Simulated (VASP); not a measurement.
# Ba2HN (R-3m) in VASP: electric field gradients with PBE

Aim: the electric field gradients of Ba2HN with PBE.

Everything below comes from runs of VASP 6.6.1. Logs are shortened: lines on timing, memory, paths and dates and some standing lists are left out, and cuts for length are marked.

## Step 1: The structure

Symmetry: R-3m, No. 166, trigonal system. Conventional cell: a = 4.026 Å, b = 4.026 Å, c = 20.493 Å, α = 90.00°, β = 90.00°, γ = 120.00°. Around Ba (site symmetry 3m) lie 3 N at 2.77 Å and 3 H at 3.01 Å. H (site symmetry -3m) has 6 Ba at 3.01 Å as nearest neighbours. Around N (site symmetry -3m) lie 6 Ba at 2.77 Å.

## Step 2: Electric field gradients, PBE

The input, INCAR:

```
PREC     = Accurate       # precision mode
ENCUT    = 520            # plane-wave cutoff, eV
EDIFF    = 1E-8           # SCF threshold, eV
ISMEAR   = -1             # smearing method
SIGMA    = 0.01           # smearing width, eV
LREAL    = False          # projectors in reciprocal space
LASPH    = True           # aspherical terms in the spheres
NELM     = 100            # most SCF steps
ALGO     = Fast           # electronic algorithm
ISIF     = 2              # what is computed and relaxed
LWAVE    = False          # write WAVECAR
LCHARG   = False          # write CHGCAR
GGA      = PE             # functional
LEFG     = True         
NBANDS   = 21             # bands
```

The input, KPOINTS:

```
Automatic mesh
0
Gamma
  9 9 9
```

The input, POSCAR:

```
Ba2HN
1.0
    2.0130003733      1.1622063074      6.8310000000
   -2.0130003733      1.1622063074      6.8310000000
    0.0000000000     -2.3244126148      6.8310000000
Ba H N
2 1 1
Direct
    0.2400400000      0.2400400000      0.2400400000
    0.7599600000      0.7599600000      0.7599600000
    0.0000000000      0.0000000000      0.0000000000
    0.5000000000      0.5000000000      0.5000000000
```

Potentials or basis: VASP PAW PBE potentials, release 64 (Ba_sv, H, N).

Command:

```sh
$ cat potpaw_PBE.64/Ba_sv/POTCAR potpaw_PBE.64/H/POTCAR potpaw_PBE.64/N/POTCAR > POTCAR
$ mpirun -np 1 vasp_std > vasp.out
```

OUTCAR:

```text
PREC = Accurate
   ENCUT = 520
   EDIFF = 1E-8
   ISMEAR = -1
   LREAL = False
   LASPH = True
   NELM = 100
   ISIF = 2
   GGA = PE

 ion  position               nearest neighbor table
   1  0.240  0.240  0.240-   4 2.77   4 2.77   4 2.77   2 3.80   2 3.80   2 3.80   2 4.47   2 4.47
                             2 4.47
   2  0.760  0.760  0.760-   4 2.77   4 2.77   4 2.77   1 3.80   1 3.80   1 3.80   1 4.47   1 4.47
                             1 4.47
   3  0.000  0.000  0.000-
   4  0.500  0.500  0.500-   1 2.77   2 2.77   1 2.77   1 2.77   2 2.77   2 2.77

  LATTYP: Found a trigonal (rhomboedric) cell.
 ALAT       =     7.2156396116
 COS(alpha) =     0.8443432213

  Lattice vectors:

 A1 = (   2.0130003733,   1.1622063074,   6.8310000000)
 A2 = (  -2.0130003733,   1.1622063074,   6.8310000000)
 A3 = (   0.0000000000,  -2.3244126148,   6.8310000000)

Analysis of symmetry for initial positions (statically):
=====================================================================
 Subroutine PRICEL returns:
 Original cell was already a primitive cell.

 Routine SETGRP: Setting up the symmetry group for a
 trigonal (rhombohedral) supercell.

 Subroutine GETGRP returns: Found 12 space group operations
 (whereof 12 operations were pure point group operations)
 out of a pool of 12 trial point group operations.

The static configuration has the point symmetry D_3d.

Analysis of symmetry for dynamics (positions and initial velocities):
=====================================================================
 Subroutine PRICEL returns:
 Original cell was already a primitive cell.

 Routine SETGRP: Setting up the symmetry group for a
 trigonal (rhombohedral) supercell.

 Subroutine GETGRP returns: Found 12 space group operations
 (whereof 12 operations were pure point group operations)
 out of a pool of 12 trial point group operations.

The dynamic configuration has the point symmetry D_3d.

 Subroutine INISYM returns: Found 12 space group operations
 (whereof 12 operations are pure point group operations),
 and found     1 'primitive' translations

----------------------------------------------------------------------------------------

                                     Primitive cell

[... 141 lines left out ...]

  energy without entropy =      -17.39838607  energy(sigma->0) =      -17.39838607

 E-fermi :   2.2460     XC(G=0):  -8.8068

 val. band max:        2.0439441276   @ k =  -0.3333   0.4444   0.2222
 cond. band min:       3.1596221774   @ k =   0.4444   0.4444  -0.0000
 fundamental gap:      1.1156780498
 Fermi energy:         2.2459964679

 k-point     1 :       0.0000    0.0000    0.0000
  band No.  band energies     occupation
      1     -24.9643      2.00000
      2     -24.7904      2.00000
      3     -11.4384      2.00000
      4      -9.7532      2.00000
      5      -9.7532      2.00000
      6      -9.6694      2.00000
[... 565 lines left out ...]
     20       8.6859      0.00000
     21       9.1961      0.00000

 [... further k-points ...]

------------------------ aborting loop because EDIFF is reached ----------------------------------------

  FORCE on cell =-STRESS in cart. coord.  units (eV):
  Direction    XX          YY          ZZ          XY          YZ          ZX
  --------------------------------------------------------------------------------------
  -------------------------------------------------------------------------------------
  Total        0.7175379      0.7175379      0.8846893      0.0000000      0.0000000      0.0000000
  in kB       11.9892721     11.9892721     14.7821878      0.0000000      0.0000000      0.0000000
  external PRESSURE =      12.9202440 kB  Pullay stress =       0.0000000 kB

 VOLUME and BASIS-vectors are now :
 -----------------------------------------------------------------------------
  energy-cutoff  :      520.00
  volume of cell :       95.89
      direct lattice vectors                 reciprocal lattice vectors
     2.013000373  1.162206307  6.831000000     0.248385448  0.143405405  0.048797150
    -2.013000373  1.162206307  6.831000000    -0.248385448  0.143405405  0.048797150
     0.000000000 -2.324412615  6.831000000     0.000000000 -0.286810811  0.048797150

 POSITION                                       TOTAL-FORCE (eV/Angst)
 -----------------------------------------------------------------------------------
      0.00000      0.00000      4.91914        -0.000000      0.000000      0.092264
      0.00000      0.00000     15.57386        -0.000000      0.000000     -0.092264
      0.00000      0.00000      0.00000        -0.000000     -0.000000      0.000000
      0.00000      0.00000     10.24650         0.000000     -0.000000      0.000000
 -----------------------------------------------------------------------------------
    total drift:                               -0.000000     -0.000000     -0.000000

  FREE ENERGIE OF THE ION-ELECTRON SYSTEM (eV)
  ---------------------------------------------------
  free  energy   TOTEN  =       -17.3983860665 eV

  energy  without entropy=      -17.3983860665  energy(sigma->0) =      -17.39838607

 Electric field gradients (V/A^2)
---------------------------------------------------------------------
 ion       V_xx      V_yy      V_zz      V_xy      V_xz      V_yz
---------------------------------------------------------------------
   1     -17.220   -17.220    34.441     0.000    -0.000    -0.000
   2     -17.220   -17.220    34.441     0.000    -0.000    -0.000
   3      -0.150    -0.150     0.300    -0.000     0.000    -0.000
   4      -1.984    -1.984     3.969     0.000     0.000    -0.000
---------------------------------------------------------------------

 Electric field gradients after diagonalization (V/A^2)
 (convention: |V_zz| > |V_xx| > |V_yy|)
----------------------------------------------------------------------
 ion       V_xx      V_yy      V_zz     asymmetry (V_yy - V_xx)/ V_zz
----------------------------------------------------------------------
   1     -17.220   -17.220    34.441       0.000
   2     -17.220   -17.220    34.441       0.000
   3      -0.150    -0.150     0.300       0.000
   4      -1.984    -1.984     3.969       0.000
----------------------------------------------------------------------

           NMR quadrupolar parameters

 Cq : quadrupolar parameter    Cq=e*Q*V_zz/h
 eta: asymmetry parameters     (V_yy - V_xx)/ V_zz
 Q  : nuclear electric quadrupole moment in mb (millibarn)
----------------------------------------------------------------------
 ion       Cq(MHz)       eta       Q (mb)
----------------------------------------------------------------------
   1       0.083       0.000       1.000
   2       0.083       0.000       1.000
   3       0.001       0.000       1.000
   4       0.010       0.000       1.000
----------------------------------------------------------------------
```

Wall time 14 min (1 thread of AMD EPYC 9R14 (Zen 4), shared host); peak memory 0.48 GiB.

What came out:

```yaml
Free_energy: -17.3984 eV
Pressure: 1.3 GPa
Largest_force: 0.092 eV/Å
Band_gap_on_the_k_mesh: 1.12 eV, indirect (least direct gap 1.34 eV)
```

Forces on the atoms (eV/Å):
```
Ba   0.000  0.000  0.092
Ba   0.000  0.000 -0.092
H    0.000  0.000  0.000
N    0.000  0.000  0.000
```

Stress tensor (GPa, compression positive):
```
1.20 0.00 0.00
0.00 1.20 0.00
0.00 0.00 1.48
```

Levels at points of the mesh, in eV from the valence-band top:
```csv
k point,band 11,band 12,band 13,band 14,band 15,band 16
"(0.00, 0.00, 0.00)",-1.49,-0.62,-0.62,3.30,3.37,3.55
```

Electric field gradients, principal values (V/Å²):
| atom | Vxx | Vyy | Vzz |
| --- | --- | --- | --- |
| 1 Ba | -17.220 | -17.220 | 34.441 |
| 2 Ba | -17.220 | -17.220 | 34.441 |
| 3 H | -0.150 | -0.150 | 0.300 |
| 4 N | -1.984 | -1.984 | 3.969 |

Caveat: spin-orbit coupling is left out, which moves the levels of the heavy elements; an odd mesh through Γ misses points on the zone boundary, where band edges often lie.
